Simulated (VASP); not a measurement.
# YPb3 (Pm-3m) in VASP: further runs

The runs below take YPb3 through single point, with r2SCAN.

Everything below comes from runs of VASP 6.6.1. Logs are shortened: lines on timing, memory, paths and dates and some standing lists are left out, and cuts for length are marked.

## (1) The cell of the first run

Symmetry: Pm-3m, No. 221, cubic system. Conventional cell: a = 4.682 Å, b = 4.682 Å, c = 4.682 Å, α = 90.00°, β = 90.00°, γ = 90.00°. Y (site symmetry m-3m) has 12 Pb at 3.31 Å within 4.4 Å. Within 4.4 Å of Pb (site symmetry 4/mmm) lie 4 Y at 3.31 Å and 8 Pb at 3.31 Å.

## (2) Single point, r2SCAN

Contents of POSCAR:

```
YPb3
1.0
    4.6820426094      0.0000000000      0.0000000000
    0.0000000000      4.6820426094      0.0000000000
    0.0000000000      0.0000000000      4.6820426094
Y Pb
1 3
Direct
    0.0000000000      0.0000000000      0.0000000000
    0.0000000000      0.5000000000      0.5000000000
    0.5000000000      0.0000000000      0.5000000000
    0.5000000000      0.5000000000      0.0000000000
```

Contents of INCAR.step1:

```
PREC = Accurate
ENCUT = 520
ISMEAR = -1
SIGMA = 0.1
LREAL = F
LASPH = T
NELM = 80
NBANDS = 34
GGA = PE
ALGO = Normal
EDIFF = 1E-4
LWAVE = T
LCHARG = F
```

Contents of INCAR.step2:

```
PREC = Accurate
ENCUT = 520
EDIFF = 1E-6
ISMEAR = -1
SIGMA = 0.1
LREAL = F
LASPH = T
NELM = 80
ALGO = Normal
ISIF = 2
LWAVE = F
LCHARG = F
METAGGA = R2SCAN
LMIXTAU = T
NBANDS = 34
ISTART = 1
```

Contents of KPOINTS:

```
regular mesh
0
Gamma
  5 5 5
```

Potentials or basis: VASP PAW PBE potentials, release 64 (Y_sv, Pb_d).

Launch:

```sh
$ cat potpaw_PBE.64/Y_sv/POTCAR potpaw_PBE.64/Pb_d/POTCAR > POTCAR
$ cp INCAR.step1 INCAR
$ mpirun -np 1 vasp_std > vasp.out
$ cp INCAR.step2 INCAR
$ mpirun -np 1 vasp_std > vasp.out
```

OUTCAR:

```text
PREC = Accurate
   ENCUT = 520
   EDIFF = 1E-6
   ISMEAR = -1
   LREAL = F
   LASPH = T
   NELM = 80
   ISIF = 2
   METAGGA = R2SCAN
   ISTART = 1

 ion  position               nearest neighbor table
   1  0.000  0.000  0.000-   2 3.31   3 3.31   4 3.31   2 3.31   3 3.31   2 3.31   4 3.31   2 3.31
                             3 3.31   4 3.31   3 3.31   4 3.31
   2  0.000  0.500  0.500-   1 3.31   3 3.31   4 3.31   1 3.31   4 3.31   1 3.31   3 3.31   1 3.31
                             3 3.31   4 3.31   4 3.31   3 3.31
   3  0.500  0.000  0.500-   1 3.31   2 3.31   4 3.31   1 3.31   4 3.31   2 3.31   4 3.31   4 3.31
                             1 3.31   2 3.31   1 3.31   2 3.31
   4  0.500  0.500  0.000-   1 3.31   2 3.31   3 3.31   2 3.31   3 3.31   1 3.31   3 3.31   3 3.31
                             1 3.31   2 3.31   2 3.31   1 3.31

  LATTYP: Found a simple cubic cell.
 ALAT       =     4.6820426094

  Lattice vectors:

 A1 = (   4.6820426094,   0.0000000000,   0.0000000000)
 A2 = (   0.0000000000,   4.6820426094,   0.0000000000)
 A3 = (   0.0000000000,   0.0000000000,   4.6820426094)

Analysis of symmetry for initial positions (statically):
=====================================================================
 Subroutine PRICEL returns:
 Original cell was already a primitive cell.

 Routine SETGRP: Setting up the symmetry group for a
 simple cubic supercell.

 Subroutine GETGRP returns: Found 48 space group operations
 (whereof 48 operations were pure point group operations)
 out of a pool of 48 trial point group operations.

The static configuration has the point symmetry O_h .

Analysis of symmetry for dynamics (positions and initial velocities):
=====================================================================
 Subroutine PRICEL returns:
 Original cell was already a primitive cell.

 Routine SETGRP: Setting up the symmetry group for a
 simple cubic supercell.

 Subroutine GETGRP returns: Found 48 space group operations
 (whereof 48 operations were pure point group operations)
 out of a pool of 48 trial point group operations.

The dynamic configuration has the point symmetry O_h .

 Subroutine INISYM returns: Found 48 space group operations
 (whereof 48 operations are pure point group operations),
 and found     1 'primitive' translations

[... 81 lines left out ...]
   ENCUT  =  520.0 eV  38.22 Ry    6.18 a.u.   8.71  8.71  8.71*2*pi/ulx,y,z
   NELM   =     80;   NELMIN=  2; NELMDL=  0     # of ELM steps
   EDIFF  = 0.1E-05   stopping-criterion for ELM
   LREAL  =      F    real-space projection
   EDIFFG = 0.1E-04   stopping-criterion for IOM
   NSW    =      0    number of steps for IOM
   IBRION =     -1    ionic relax: 0-MD 1-quasi-New 2-CG
   NFREE  =      0    steps in history (QN), initial steepest desc. (CG)
   ISIF   =      2    stress and relaxation
   ISYM   =      2    0-nonsym 1-usesym 2-fastsym
   POTIM  = 0.5000    time-step for ionic-motion
   TEBEG  =    0.0;   TEEND  =   0.0 temperature during run
   PSTRESS=    0.0 pullay stress
   NELECT =      53.0000    total number of electrons
   NUPDOWN=      -1.0000    fix difference up-down
   EMIN   =  10.00;   EMAX   =-10.00  energy-range for DOS
   EFERMI =   0.00;   METHOD = LEGACY
   ISMEAR =    -1;   SIGMA  =   0.10  broadening in eV -4-tet -1-fermi 0-gaus
   EFERMI_NEDOS =   21; number of points for ismear=-14 and -15
   IALGO  =     38    algorithm
   IMIX   =      4    mixing-type and parameters
     AMIX     =   0.40;   BMIX     =  1.00
     AMIX_MAG =   1.60;   BMIX_MAG =  1.00
  volume/ion in A,a.u.               =      25.66       173.16
  Fermi-wavevector in a.u.,A,eV,Ry     =   1.313403  2.481972 23.470433  1.725028
  Thomas-Fermi vector in A             =   2.443728
   LORBIT       =      0    0 simple, 1 ext, 2 COOP (PROOUT), +10 PAW based schemes
   METAGGA = R2SCAN    functional components
   LHFCALC =     F    Hartree Fock is set to
   AEXX    =    0.0000 exact exchange contribution
   IVDW    =     0    specifies the selected vdW correction
   LEPSILON=     F    determine dielectric tensor
   LRPA    =     F    only Hartree local field effects (RPA)
 non-spin polarized calculation
  energy-cutoff  :      520.00
  volume of cell :      102.64
 maximum number of plane-waves:      2782
 NGX is ok and might be reduce to    36
   NGX = 17   NGY = 17   NGZ = 17

 number of electron      52.9999979 magnetization

 Free energy of the ion-electron system (eV)
  ---------------------------------------------------
  ext. energy  EPLUGINS =         0.00000000
  ---------------------------------------------------
  free energy    TOTEN  =      -190.37838632 eV

  energy without entropy =     -190.32696955  energy(sigma->0) =     -190.35267794

 E-fermi :   8.1411     XC(G=0): -11.7033

 val. band max:        8.0783528018   @ k =   0.2000   0.2000   0.0000
 cond. band min:       8.2229815094   @ k =   0.4000   0.0000   0.0000
 fundamental gap:      0.1446287076
 Fermi energy:         8.1411127540

 k-point     1 :       0.0000    0.0000    0.0000
  band No.  band energies     occupation
      1     -36.6844      2.00000
      2     -16.0515      2.00000
      3     -16.0515      2.00000
      4     -16.0515      2.00000
      5      -9.7327      2.00000
      6      -9.7327      2.00000
[... 359 lines left out ...]
     33      14.0217      0.00000
     34      14.0224      0.00000

------------------------ aborting loop because EDIFF is reached ----------------------------------------

  FORCE on cell =-STRESS in cart. coord.  units (eV):
  Direction    XX          YY          ZZ          XY          YZ          ZX
  --------------------------------------------------------------------------------------
  -------------------------------------------------------------------------------------
  Total        5.1951995      5.1951995      5.1951995     -0.0000000     -0.0000000     -0.0000000
  in kB       81.0973613     81.0973613     81.0973613     -0.0000000     -0.0000000     -0.0000000
  external PRESSURE =      81.0973613 kB  Pullay stress =       0.0000000 kB

 VOLUME and BASIS-vectors are now :
 -----------------------------------------------------------------------------
  energy-cutoff  :      520.00
  volume of cell :      102.64
      direct lattice vectors                 reciprocal lattice vectors
     4.682042609  0.000000000  0.000000000     0.213581995  0.000000000  0.000000000
     0.000000000  4.682042609  0.000000000     0.000000000  0.213581995  0.000000000
     0.000000000  0.000000000  4.682042609     0.000000000  0.000000000  0.213581995

 POSITION                                       TOTAL-FORCE (eV/Angst)
 -----------------------------------------------------------------------------------
      0.00000      0.00000      0.00000         0.000000      0.000000      0.000000
      0.00000      2.34102      2.34102         0.000000      0.000000      0.000000
      2.34102      0.00000      2.34102         0.000000      0.000000      0.000000
      2.34102      2.34102      0.00000         0.000000      0.000000      0.000000
 -----------------------------------------------------------------------------------
    total drift:                                0.000000      0.000000      0.000000

  FREE ENERGIE OF THE ION-ELECTRON SYSTEM (eV)
  ---------------------------------------------------
  free  energy   TOTEN  =      -190.3783863199 eV

  energy  without entropy=     -190.3269695506  energy(sigma->0) =     -190.35267794
```

OUTCAR.step1:

```text
PREC = Accurate
   ENCUT = 520
   ISMEAR = -1
   LREAL = F
   LASPH = T
[... 584 lines left out ...]
      0.00000      0.00000      0.00000         0.000000      0.000000      0.000000
      0.00000      2.34102      2.34102         0.000000      0.000000      0.000000
      2.34102      0.00000      2.34102         0.000000      0.000000      0.000000
      2.34102      2.34102      0.00000         0.000000      0.000000      0.000000
 -----------------------------------------------------------------------------------
    total drift:                                0.000000      0.000000      0.000000

  FREE ENERGIE OF THE ION-ELECTRON SYSTEM (eV)
  ---------------------------------------------------
  free  energy   TOTEN  =       -17.9602103941 eV

  energy  without entropy=      -17.9140845574  energy(sigma->0) =      -17.93714748
```

OSZICAR.step1:

```text
N       E                     dE             d eps       ncg     rms          rms(c)
DAV:   1     0.617257981591E+03    0.61726E+03   -0.26060E+04   680   0.190E+03
DAV:   2     0.404940111305E+02   -0.57676E+03   -0.56617E+03   684   0.501E+02
DAV:   3    -0.155594587781E+02   -0.56053E+02   -0.55023E+02   864   0.188E+02
DAV:   4    -0.184176285572E+02   -0.28582E+01   -0.28436E+01  1062   0.406E+01
DAV:   5    -0.185161999336E+02   -0.98571E-01   -0.98518E-01  1062   0.569E+00    0.215E+01
DAV:   6    -0.180349048160E+02    0.48130E+00   -0.87355E-01   790   0.505E+00    0.140E+01
DAV:   7    -0.179821757541E+02    0.52729E-01   -0.90780E-01  1020   0.563E+00    0.299E+00
DAV:   8    -0.179661585338E+02    0.16017E-01   -0.30791E-01   768   0.241E+00    0.663E-01
DAV:   9    -0.179604971669E+02    0.56614E-02   -0.58769E-02   802   0.962E-01    0.183E-01
DAV:  10    -0.179602348687E+02    0.26230E-03   -0.31898E-03   880   0.352E-01    0.212E-01
DAV:  11    -0.179602087817E+02    0.26087E-04   -0.10638E-03   834   0.128E-01    0.134E-01
DAV:  12    -0.179602103941E+02   -0.16124E-05   -0.37794E-05   426   0.400E-02
   1 F= -.17960210E+02 E0= -.17937147E+02  d E =-.461258E-01
```

It took 98 s on 1 thread of Intel Xeon Platinum 8488C (Sapphire Rapids), shared host; peak memory 0.23 GiB.

What came out:

```yaml
Free_energy: -190.3784 eV
Pressure: 8.1 GPa
Band_gap_on_the_k_mesh: zero (an odd number of electrons rules out a gap without spin polarisation)
```

Caveat: the cell stands under pressure; the PAW data sets were made with another functional, which shifts forces and pressure a little; spin-orbit coupling is left out, which moves the levels of the heavy elements.

## (3) Single point, r2SCAN

This run uses another cell than the first one, of 26.40 Å³/atom.

Contents of POSCAR:

```
YPb3
1.0
    4.7268495674      0.0000000000      0.0000000000
    0.0000000000      4.7268495674      0.0000000000
    0.0000000000      0.0000000000      4.7268495674
Y Pb
1 3
Direct
    0.0000000000      0.0000000000      0.0000000000
    0.0000000000      0.5000000000      0.5000000000
    0.5000000000      0.0000000000      0.5000000000
    0.5000000000      0.5000000000      0.0000000000
```

Contents of INCAR.step1:

```
  ALGO = Normal
  EDIFF = 1E-4
  ENCUT = 520
  GGA = PE
  ISMEAR = -1
  LASPH = T
  LCHARG = F
  LREAL = F
  LWAVE = T
  NBANDS = 34
  NELM = 60
  PREC = Accurate
  SIGMA = 0.1
```

Contents of INCAR.step2:

```
  ALGO = Normal
  EDIFF = 1E-6
  ENCUT = 520
  ISIF = 2
  ISMEAR = -1
  ISTART = 1
  LASPH = T
  LCHARG = F
  LMIXTAU = T
  LREAL = F
  LWAVE = F
  METAGGA = R2SCAN
  NBANDS = 34
  NELM = 60
  PREC = Accurate
  SIGMA = 0.1
```

Contents of KPOINTS:

```
k-points
0
Gamma
  5 5 5
```

Potentials or basis: VASP PAW PBE potentials, release 64 (Y_sv, Pb_d).

Launch:

```sh
$ cat potpaw_PBE.64/Y_sv/POTCAR potpaw_PBE.64/Pb_d/POTCAR > POTCAR
$ cp INCAR.step1 INCAR
$ mpirun -np 1 vasp_std > vasp.out
$ cp INCAR.step2 INCAR
$ mpirun -np 1 vasp_std > vasp.out
```

Run time: 1.7 min. Hardware: 1 thread of Intel Xeon Platinum 8488C (Sapphire Rapids), shared host; peak memory 0.23 GiB.

Results (log left out):

| Property | Result |
| --- | --- |
| Free energy | -190.5075 eV |
| Pressure | 5.7 GPa |
| Band gap on the k mesh | zero (an odd number of electrons rules out a gap without spin polarisation) |

Levels at points of the mesh, in eV from the Fermi level:
```
           k point  band 23  band 24  band 25  band 26  band 27  band 28  band 29  band 30
(0.00, 0.00, 0.00)    -3.12    -3.12    -3.12     1.76     1.76     1.76     1.96     1.96
```

Caveat: the cell stands under pressure; the PAW data sets were made with another functional, which shifts forces and pressure a little; spin-orbit coupling is left out, which moves the levels of the heavy elements.

## (4) Single point, r2SCAN

This run uses another cell than the first one, of 27.15 Å³/atom.

Contents of POSCAR:

```
YPb3
1.0
    4.7708227862      0.0000000000      0.0000000000
    0.0000000000      4.7708227862      0.0000000000
    0.0000000000      0.0000000000      4.7708227862
Y Pb
1 3
Direct
    0.0000000000      0.0000000000      0.0000000000
    0.0000000000      0.5000000000      0.5000000000
    0.5000000000      0.0000000000      0.5000000000
    0.5000000000      0.5000000000      0.0000000000
```

Contents of INCAR.step1:

```
SYSTEM = YPb3
ALGO = Normal
EDIFF = 1E-4
ENCUT = 520
GGA = PE
ISMEAR = -1
LASPH = .TRUE.
LCHARG = .FALSE.
LREAL = .FALSE.
LWAVE = .TRUE.
NBANDS = 34
NELM = 60
PREC = Accurate
SIGMA = 0.1
```

Contents of INCAR.step2:

```
SYSTEM = YPb3
ALGO = Normal
EDIFF = 1E-7
ENCUT = 520
ISIF = 2
ISMEAR = -1
ISTART = 1
LASPH = .TRUE.
LCHARG = .TRUE.
LELF = .TRUE.
LMIXTAU = .TRUE.
LREAL = .FALSE.
LVHAR = .TRUE.
LWAVE = .FALSE.
METAGGA = R2SCAN
NBANDS = 34
NELM = 60
PREC = Accurate
SIGMA = 0.1
```

Contents of KPOINTS:

```
k-points
0
G
  5 5 5
  0 0 0
```

Launch:

```sh
$ cat potpaw_PBE.64/Y_sv/POTCAR potpaw_PBE.64/Pb_d/POTCAR > POTCAR
$ cp INCAR.step1 INCAR
$ mpirun -np 1 vasp_std > vasp.out
$ cp INCAR.step2 INCAR
$ mpirun -np 1 vasp_std > vasp.out
```

Run time: 1.9 min. Hardware: 1 thread of Intel Xeon Platinum 8488C (Sapphire Rapids), shared host; peak memory 0.23 GiB.

It converged, with:

* Free energy: -190.5947 eV
* Pressure: 3.6 GPa
* Band gap on the k mesh: zero (an odd number of electrons rules out a gap without spin polarisation)

Levels at points of the mesh, in eV from the Fermi level:
```tsv
k point	band 24	band 25	band 26	band 27	band 28	band 29
(0.00, 0.00, 0.00)	-3.03	-3.03	1.72	1.72	1.72	1.89
```

Caveat: the cell stands under pressure; the PAW data sets were made with another functional, which shifts forces and pressure a little; spin-orbit coupling is left out, which moves the levels of the heavy elements.

## (5) Overview

```csv
cell,gap on the mesh (eV),pressure (GPa)
"a = 4.682 Å, 4 atoms",none,8.1
"a = 4.727 Å, 4 atoms",none,5.7
"a = 4.771 Å, 4 atoms",none,3.6
```

Alike in all rows: task single point; level r2SCAN; potentials or basis VASP PAW PBE potentials, release 64 (Y_sv, Pb_d); no spin polarisation; k mesh 5 × 5 × 5; cutoff (eV) 520; smearing fermi-dirac 0.1 eV.

Caveats: the cell stands under pressure; the PAW data sets were made with another functional, which shifts forces and pressure a little; spin-orbit coupling is left out, which moves the levels of the heavy elements.

Total energies depend on the potentials used, so only differences within one code and one set of settings carry meaning.

The gap in the log of VASP goes by the Fermi energy; the results here count the filled bands.